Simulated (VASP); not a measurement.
# CoSi: structure and properties in VASP, part 3 of 8

How well does PBE + D3(BJ) + U reproduce what experiment finds for CoSi? The cell is relaxed first, and properties follow on it. The start is a cell from a database of measured crystal structures.

VASP 6.6.1; PBE with D3(BJ), DFT+U (Co d 5 eV), spin-polarised from a ferromagnetic start; plane waves and PAW (Co, Si).

Still holding for the runs below: The magnetic state follows from one typed start and may not be the lowest. The k-mesh is coarse for a metal. A U on the itinerant d states of such a compound is hard to justify; it moves the bands at the Fermi level and favours large moments.

So far. Step 2 (Full relaxation (PBE + D3(BJ) + U)): It ends with a largest force of 0.008 eV/Å and a pressure of 0.07 GPa. The volume lies -2.7 % from that of the database's start, which holds the thermal and zero-point expansion of its experiment.

The database entry behind the starting cell differs from later determinations by our own check (0.1 to 0.3 % short, probably kX units), so it need not match the best structure at ambient conditions.

### Step 3. Second relaxation

A relaxation keeps the plane waves of the cell it began with, so it is repeated from the new cell, on a basis made for it.

File INCAR:

```
SYSTEM = CoSi
PREC = Accurate
ENCUT = 400
EDIFF = 1E-06
NELM = 100
ISMEAR = 0
SIGMA = 0.05
LREAL = .FALSE.
ALGO = Normal
GGA = PE
IVDW = 12
NBANDS = 43
ISPIN = 2
MAGMOM = 2 2 2 2 0 0 0 0
LDAU = .TRUE.
LDAUTYPE = 2
LDAUL = 2 -1
LDAUU = 5 0
LDAUJ = 0 0
LDAUPRINT = 1
LASPH = .TRUE.
LMAXMIX = 4
LORBIT = 11
LWAVE = .FALSE.
LCHARG = .FALSE.
KPAR = 4
IBRION = 2
NSW = 60
ISIF = 3
EDIFFG = -0.01
```

File POSCAR:

```
CoSi
1.0
    4.3984237594      0.0000000000      0.0000000000
    0.0000000000      4.3984237594      0.0000000000
    0.0000000000      0.0000000000      4.3984237594
Co Si
4 4
Direct
    0.1400591412      0.1400591412      0.1400591412
    0.3599408588      0.8599408588      0.6400591412
    0.6400591412      0.3599408588      0.8599408588
    0.8599408588      0.6400591412      0.3599408588
    0.8440961369      0.8440961369      0.8440961369
    0.6559038631      0.1559038631      0.3440961369
    0.3440961369      0.6559038631      0.1559038631
    0.1559038631      0.3440961369      0.6559038631
```

File KPOINTS:

```
Automatic mesh
0
Gamma
5 5 5
0 0 0
```

PAW data sets: Co and Si (PBE family, release 64).

The run is started by

```console
> mpirun -np 4 vasp_std
```

The program printed:

```text
[... set-up lines as in an earlier step ...]
 entering main loop
       N       E                     dE             d eps       ncg     rms          rms(c)
DAV:   1     0.334827755117E+03    0.33483E+03   -0.18176E+04  1892   0.117E+03
DAV:   2    -0.985320598658E+01   -0.34468E+03   -0.32039E+03  1898   0.284E+02
DAV:   3    -0.386122510887E+02   -0.28759E+02   -0.27148E+02  2139   0.986E+01
DAV:   4    -0.393785300068E+02   -0.76628E+00   -0.76268E+00  2245   0.159E+01
DAV:   5    -0.394013402536E+02   -0.22810E-01   -0.22802E-01  2373   0.244E+00    0.290E+01
DAV:   6    -0.430367878049E+02   -0.36354E+01   -0.38467E+01  2246   0.932E+01    0.203E+01
DAV:   7    -0.374548785250E+02    0.55819E+01   -0.19389E+01  2173   0.684E+01    0.821E+00
DAV:   8    -0.375998428758E+02   -0.14496E+00   -0.11858E+00  2503   0.772E+00    0.572E+00
DAV:   9    -0.376825491705E+02   -0.82706E-01   -0.15438E-01  2564   0.446E+00    0.285E+00
DAV:  10    -0.377742284317E+02   -0.91679E-01   -0.75186E-02  2913   0.320E+00    0.152E+00
DAV:  11    -0.378244688338E+02   -0.50240E-01   -0.48327E-02  3047   0.245E+00    0.517E-01
DAV:  12    -0.378397721277E+02   -0.15303E-01   -0.20809E-02  2695   0.140E+00    0.238E-01
DAV:  13    -0.378428509385E+02   -0.30788E-02   -0.74964E-03  2396   0.702E-01    0.116E-01
DAV:  14    -0.378435297093E+02   -0.67877E-03   -0.11619E-03  2457   0.275E-01    0.790E-02
DAV:  15    -0.378436866170E+02   -0.15691E-03   -0.34850E-04  2272   0.159E-01    0.378E-02
DAV:  16    -0.378437818364E+02   -0.95219E-04   -0.98044E-05  2830   0.993E-02    0.192E-02
DAV:  17    -0.378438236706E+02   -0.41834E-04   -0.38326E-05  2439   0.548E-02    0.153E-02
DAV:  18    -0.378438814582E+02   -0.57788E-04   -0.37716E-05  2537   0.988E-02    0.991E-03
DAV:  19    -0.378439065813E+02   -0.25123E-04   -0.48660E-05  2748   0.807E-02    0.571E-03
DAV:  20    -0.378439102678E+02   -0.36865E-05   -0.12519E-05  1938   0.308E-02    0.287E-03
DAV:  21    -0.378439108635E+02   -0.59565E-06   -0.36322E-06  1460   0.131E-02
   1 F= -.41871016E+02 E0= -.41870260E+02  d E =-.418710E+02  mag=     4.0000
 curvature:   0.00 expect dE= 0.000E+00 dE for cont linesearch  0.000E+00
 trial: gam= 0.00000 g(F)=  0.172E-04 g(S)=  0.562E-07 ort = 0.000E+00 (trialstep = 0.100E+01)
 search vector abs. value=  0.172E-04
 reached required accuracy - stopping structural energy minimisation
```

Run time: 30 s. Hardware: 4 MPI ranks of Intel Xeon Platinum 8259CL at 2.50GHz (Skylake/Cascade Lake), shared host; peak memory 0.87 GiB; 1.9 min of CPU time.

Parts of OUTCAR (step 3):

```text
  LATTYP: Found a simple cubic cell.
 ALAT       =     4.3984237594

 Found     11 irreducible k-points:

   ENCUT  =  400.0 eV  29.40 Ry    5.42 a.u.   7.17  7.17  7.17*2*pi/ulx,y,z

   NELECT =      52.0000    total number of electrons

atom =   1  type =  1  l = 2

 onsite density matrix

spin component  1

  0.8965 -0.0169 -0.0122 -0.0169  0.0004
 -0.0169  0.8965  0.0057 -0.0169 -0.0107
 -0.0122  0.0057  0.8751  0.0064  0.0000
 -0.0169 -0.0169  0.0064  0.8965  0.0103
  0.0004 -0.0107  0.0000  0.0103  0.8751

spin component  2

  0.6231  0.1109  0.1523  0.1109 -0.0370
  0.1109  0.6231 -0.0441  0.1109  0.1504
  0.1523 -0.0441  0.7125 -0.1082  0.0000
  0.1109  0.1109 -0.1082  0.6231 -0.1134
 -0.0370  0.1504  0.0000 -0.1134  0.7125

 occupancies and eigenvectors

  o =  0.3958  v =  0.0000  0.0000  0.0000  0.0000  0.0000 -0.2056 -0.4751  0.2653  0.6807  0.4453      0.0000  0.0000  0.0000  0.0000  0.0000  0.0000  0.0000  0.0000  0.0000  0.0000
  o =  0.3958  v =  0.0000  0.0000  0.0000  0.0000  0.0000  0.6673 -0.5117 -0.4453 -0.1556  0.2653      0.0000  0.0000  0.0000  0.0000  0.0000  0.0000  0.0000  0.0000  0.0000  0.0000
  o =  0.8288  v =  0.0000  0.0000  0.0000  0.0000  0.0000  0.2235 -0.4229  0.2672  0.1995 -0.8124      0.0000  0.0000  0.0000  0.0000  0.0000  0.0000  0.0000  0.0000  0.0000  0.0000
  o =  0.8288  v =  0.0000  0.0000  0.0000  0.0000  0.0000 -0.3594 -0.0138 -0.8124  0.3732 -0.2672      0.0000  0.0000  0.0000  0.0000  0.0000  0.0000  0.0000  0.0000  0.0000  0.0000
  o =  0.8450  v =  0.0000  0.0000  0.0000  0.0000  0.0000 -0.5774 -0.5774 -0.0000 -0.5774  0.0000      0.0000  0.0000  0.0000  0.0000  0.0000  0.0000  0.0000  0.0000  0.0000  0.0000
  o =  0.8626  v = -0.5774 -0.5774 -0.0000 -0.5774  0.0000  0.0000  0.0000  0.0000  0.0000  0.0000      0.0000  0.0000  0.0000  0.0000  0.0000  0.0000  0.0000  0.0000  0.0000  0.0000
  o =  0.8700  v = -0.2605  0.0872 -0.9344  0.1733 -0.1464  0.0000  0.0000  0.0000  0.0000  0.0000      0.0000  0.0000  0.0000  0.0000  0.0000  0.0000  0.0000  0.0000  0.0000  0.0000
  o =  0.8700  v = -0.0497  0.2505 -0.1464 -0.2008  0.9344  0.0000  0.0000  0.0000  0.0000  0.0000      0.0000  0.0000  0.0000  0.0000  0.0000  0.0000  0.0000  0.0000  0.0000  0.0000
  o =  0.9185  v =  0.7720 -0.4023 -0.3243 -0.3697  0.0187  0.0000  0.0000  0.0000  0.0000  0.0000      0.0000  0.0000  0.0000  0.0000  0.0000  0.0000  0.0000  0.0000  0.0000  0.0000
  o =  0.9185  v =  0.0189  0.6591 -0.0187 -0.6780 -0.3243  0.0000  0.0000  0.0000  0.0000  0.0000      0.0000  0.0000  0.0000  0.0000  0.0000  0.0000  0.0000  0.0000  0.0000  0.0000

atom =   2  type =  1  l = 2

 onsite density matrix

spin component  1

  0.8965  0.0169 -0.0122  0.0169  0.0004
  0.0169  0.8965 -0.0057 -0.0169  0.0107
 -0.0122 -0.0057  0.8751 -0.0064  0.0000
  0.0169 -0.0169 -0.0064  0.8965 -0.0103
  0.0004  0.0107  0.0000 -0.0103  0.8751

spin component  2

  0.6231 -0.1109  0.1523 -0.1109 -0.0370
 -0.1109  0.6231  0.0441  0.1109 -0.1504
  0.1523  0.0441  0.7125  0.1082 -0.0000
 -0.1109  0.1109  0.1082  0.6231  0.1134
 -0.0370 -0.1504 -0.0000  0.1134  0.7125

 occupancies and eigenvectors

  o =  0.3958  v =  0.0000  0.0000  0.0000  0.0000  0.0000  0.2038  0.6803 -0.0299 -0.4765  0.5174      0.0000  0.0000  0.0000  0.0000  0.0000  0.0000  0.0000  0.0000  0.0000  0.0000
  o =  0.3958  v =  0.0000  0.0000  0.0000  0.0000  0.0000 -0.6679 -0.1574  0.5174 -0.5104  0.0299      0.0000  0.0000  0.0000  0.0000  0.0000  0.0000  0.0000  0.0000  0.0000  0.0000
  o =  0.8288  v =  0.0000  0.0000  0.0000  0.0000  0.0000  0.4221  0.1847  0.8434  0.2374 -0.1418      0.0000  0.0000  0.0000  0.0000  0.0000  0.0000  0.0000  0.0000  0.0000  0.0000
  o =  0.8288  v =  0.0000  0.0000  0.0000  0.0000  0.0000 -0.0304 -0.3807  0.1418  0.3503  0.8434      0.0000  0.0000  0.0000  0.0000  0.0000  0.0000  0.0000  0.0000  0.0000  0.0000
  o =  0.8450  v =  0.0000  0.0000  0.0000  0.0000  0.0000  0.5774 -0.5774 -0.0000 -0.5774 -0.0000      0.0000  0.0000  0.0000  0.0000  0.0000  0.0000  0.0000  0.0000  0.0000  0.0000
  o =  0.8626  v =  0.5774 -0.5774  0.0000 -0.5774  0.0000  0.0000  0.0000  0.0000  0.0000  0.0000      0.0000  0.0000  0.0000  0.0000  0.0000  0.0000  0.0000  0.0000  0.0000  0.0000
  o =  0.8700  v =  0.0076 -0.2258  0.0582  0.2334  0.9440  0.0000  0.0000  0.0000  0.0000  0.0000      0.0000  0.0000  0.0000  0.0000  0.0000  0.0000  0.0000  0.0000  0.0000  0.0000
  o =  0.8700  v =  0.2651  0.1391  0.9440  0.1260 -0.0582  0.0000  0.0000  0.0000  0.0000  0.0000      0.0000  0.0000  0.0000  0.0000  0.0000  0.0000  0.0000  0.0000  0.0000  0.0000
  o =  0.9185  v =  0.7487  0.2105 -0.3174  0.5382 -0.0691  0.0000  0.0000  0.0000  0.0000  0.0000      0.0000  0.0000  0.0000  0.0000  0.0000  0.0000  0.0000  0.0000  0.0000  0.0000
  o =  0.9185  v =  0.1892  0.7430 -0.0691 -0.5538  0.3174  0.0000  0.0000  0.0000  0.0000  0.0000      0.0000  0.0000  0.0000  0.0000  0.0000  0.0000  0.0000  0.0000  0.0000  0.0000

atom =   3  type =  1  l = 2

 onsite density matrix

spin component  1

  0.8965  0.0169  0.0122 -0.0169 -0.0004
  0.0169  0.8965  0.0057  0.0169 -0.0107
  0.0122  0.0057  0.8751 -0.0064 -0.0000
 -0.0169  0.0169 -0.0064  0.8965 -0.0103
 -0.0004 -0.0107 -0.0000 -0.0103  0.8751

spin component  2

  0.6231 -0.1109 -0.1523  0.1109  0.0370
 -0.1109  0.6231 -0.0441 -0.1109  0.1504
[...]
o =  0.3958  v =  0.0000  0.0000  0.0000  0.0000  0.0000  0.1792 -0.6741  0.0109 -0.4949 -0.5182      0.0000  0.0000  0.0000  0.0000  0.0000  0.0000  0.0000  0.0000  0.0000  0.0000
  o =  0.8288  v =  0.0000  0.0000  0.0000  0.0000  0.0000 -0.2061  0.4231  0.2284  0.2170 -0.8242      0.0000  0.0000  0.0000  0.0000  0.0000  0.0000  0.0000  0.0000  0.0000  0.0000
  o =  0.8288  v =  0.0000  0.0000  0.0000  0.0000  0.0000  0.3696 -0.0063 -0.8242  0.3633 -0.2284      0.0000  0.0000  0.0000  0.0000  0.0000  0.0000  0.0000  0.0000  0.0000  0.0000
  o =  0.8450  v =  0.0000  0.0000  0.0000  0.0000  0.0000  0.5774  0.5774 -0.0000 -0.5774 -0.0000      0.0000  0.0000  0.0000  0.0000  0.0000  0.0000  0.0000  0.0000  0.0000  0.0000
  o =  0.8626  v = -0.5774 -0.5774 -0.0000  0.5774 -0.0000  0.0000  0.0000  0.0000  0.0000  0.0000      0.0000  0.0000  0.0000  0.0000  0.0000  0.0000  0.0000  0.0000  0.0000  0.0000
  o =  0.8700  v =  0.2652 -0.1285 -0.9457  0.1367  0.0144  0.0000  0.0000  0.0000  0.0000  0.0000      0.0000  0.0000  0.0000  0.0000  0.0000  0.0000  0.0000  0.0000  0.0000  0.0000
  o =  0.8700  v =  0.0047 -0.2320  0.0144 -0.2273  0.9457  0.0000  0.0000  0.0000  0.0000  0.0000      0.0000  0.0000  0.0000  0.0000  0.0000  0.0000  0.0000  0.0000  0.0000  0.0000
  o =  0.9185  v =  0.3796  0.3926  0.1689  0.7722  0.2774  0.0000  0.0000  0.0000  0.0000  0.0000      0.0000  0.0000  0.0000  0.0000  0.0000  0.0000  0.0000  0.0000  0.0000  0.0000
  o =  0.9185  v = -0.6725  0.6650 -0.2774 -0.0075  0.1689  0.0000  0.0000  0.0000  0.0000  0.0000      0.0000  0.0000  0.0000  0.0000  0.0000  0.0000  0.0000  0.0000  0.0000  0.0000

 E-fermi :  13.0433

 spin component 1
 k-point     1 :       0.0000    0.0000    0.0000
  band No.  band energies     occupation
    ...
     23       9.9428      1.00000
     24       9.9428      1.00000
     25      10.6129      1.00000
     26      10.6129      1.00000
     27      10.6129      1.00000
     28      14.2087      0.00000
     29      14.2087      0.00000
     30      14.2087      0.00000
     31      14.4850      0.00000
     32      14.4850      0.00000
    ...

 k-point     2 :       0.2000    0.0000    0.0000
  band No.  band energies     occupation
    ...
     23       9.8447      1.00000
     24       9.9588      1.00000
     25      10.4710      1.00000
     26      10.5927      1.00000
     27      11.7781      1.00000
     28      13.1314      0.00631
     29      13.1476      0.00158
     30      13.5507      0.00000
     31      14.0194      0.00000
     32      15.2838      0.00000
    ...

 k-point     3 :       0.4000    0.0000    0.0000
  band No.  band energies     occupation
    ...
     26      10.6139      1.00000
     27      11.9989      1.00000
     28      12.2083      1.00000
     29      12.6875      1.00000
     30      12.8055      1.00000
     31      15.3566      0.00000
     32      16.0797      0.00000
     33      16.3340      0.00000
     34      16.6093      0.00000
     35      17.0105      0.00000
    ...

 k-point     4 :       0.2000    0.2000    0.0000
  band No.  band energies     occupation
    ...
     24       9.8684      1.00000
     25      10.4044      1.00000
     26      10.7746      1.00000
     27      11.7625      1.00000
     28      13.0375      0.56464
     29      13.1249      0.01046
     30      13.6835      0.00000
     31      14.0900      0.00000
     32      14.4494      0.00000
     33      16.0716      0.00000
    ...

 Edisp (eV)   -4.02710

  Total       0.00176     0.00176     0.00176     0.00000    -0.00000     0.00000
  in kB       0.03318     0.03318     0.03318     0.00000    -0.00000     0.00000
  external pressure =        0.03 kB  Pullay stress =        0.00 kB

  energy-cutoff  :      400.00
  volume of cell :       85.09
      direct lattice vectors                 reciprocal lattice vectors
     4.398423759  0.000000000  0.000000000     0.227354174  0.000000000  0.000000000
     0.000000000  4.398423759  0.000000000     0.000000000  0.227354174  0.000000000
     0.000000000  0.000000000  4.398423759     0.000000000  0.000000000  0.227354174

 POSITION                                       TOTAL-FORCE (eV/Angst)
 -----------------------------------------------------------------------------------
      0.61604      0.61604      0.61604         0.005368      0.005368      0.005368
      1.58317      3.78238      2.81525        -0.005368     -0.005368      0.005368
      2.81525      1.58317      3.78238         0.005368     -0.005368     -0.005368
      3.78238      2.81525      1.58317        -0.005368      0.005368     -0.005368
      3.71269      3.71269      3.71269        -0.000940     -0.000940     -0.000940
      2.88494      0.68573      1.51348         0.000940      0.000940     -0.000940
      1.51348      2.88494      0.68573        -0.000940      0.000940      0.000940
      0.68573      1.51348      2.88494         0.000940     -0.000940      0.000940
 -----------------------------------------------------------------------------------
    total drift:                                0.000001      0.000001      0.000000

  FREE ENERGIE OF THE ION-ELECTRON SYSTEM (eV)
  ---------------------------------------------------
  free  energy   TOTEN  =       -41.8710155641 eV

  energy  without entropy=      -41.8695035427  energy(sigma->0) =      -41.87025955

 total charge
# of ion       s       p       d       tot
------------------------------------------
    1        0.444   0.649   7.692   8.785
    2        0.444   0.649   7.692   8.785
    3        0.444   0.649   7.692   8.785
    4        0.444   0.649   7.692   8.785
    5        0.737   0.893   0.000   1.629
    6        0.737   0.893   0.000   1.629
    7        0.737   0.893   0.000   1.629
    8        0.737   0.893   0.000   1.629
--------------------------------------------------
tot          4.723   6.165  30.770  41.659

 magnetization (x)
# of ion       s       p       d       tot
------------------------------------------
    1       -0.001  -0.018   1.147   1.128
    2       -0.001  -0.018   1.147   1.128
    3       -0.001  -0.018   1.147   1.128
    4       -0.001  -0.018   1.147   1.128
    5        0.001  -0.027   0.000  -0.026
    6        0.001  -0.027   0.000  -0.026
    7        0.001  -0.027   0.000  -0.026
    8        0.001  -0.027   0.000  -0.026
--------------------------------------------------
tot         -0.000  -0.177   4.586   4.409

[... 6 parts as in an earlier step ...]

[... 10 further parts left out ...]
```

Little changed from the start: no atom moved by 0.005 Å and no cell edge by 0.1 %.

Numbers from this step:

| Item | Value |
| --- | --- |
| free energy (TOTEN) | -41.87 eV |
| energy at zero smearing | -41.87 eV |
| pressure | 0.003318 GPa |
| SCF cycles over all ionic steps | 21 |

It ends with a largest force of 0.009 eV/Å and a pressure of 0.00 GPa. The volume moved by under 0.01 %: the run met its threshold at the first step.

(Continued in part 4 of 8.)

[Lines on the potential files, build, host, timing and source positions are cut from VASP's logs without a mark.]

[Logs are printed without paths, hosts, clocks, repeated set-up lines and the standing remarks that a program may print on its own settings, such as how far it seeks lower states.]

[Hosts, paths, dates, database ids (printed as entryN), source tags and the programs' standing remarks are cut or masked in the printed files.]

[A measured line is paired with the nearest computed mode of its activity, which favours agreement.]

[In band tables of VASP the shares of atoms and orbitals are scaled to a sum of 1 inside the atoms' spheres.]
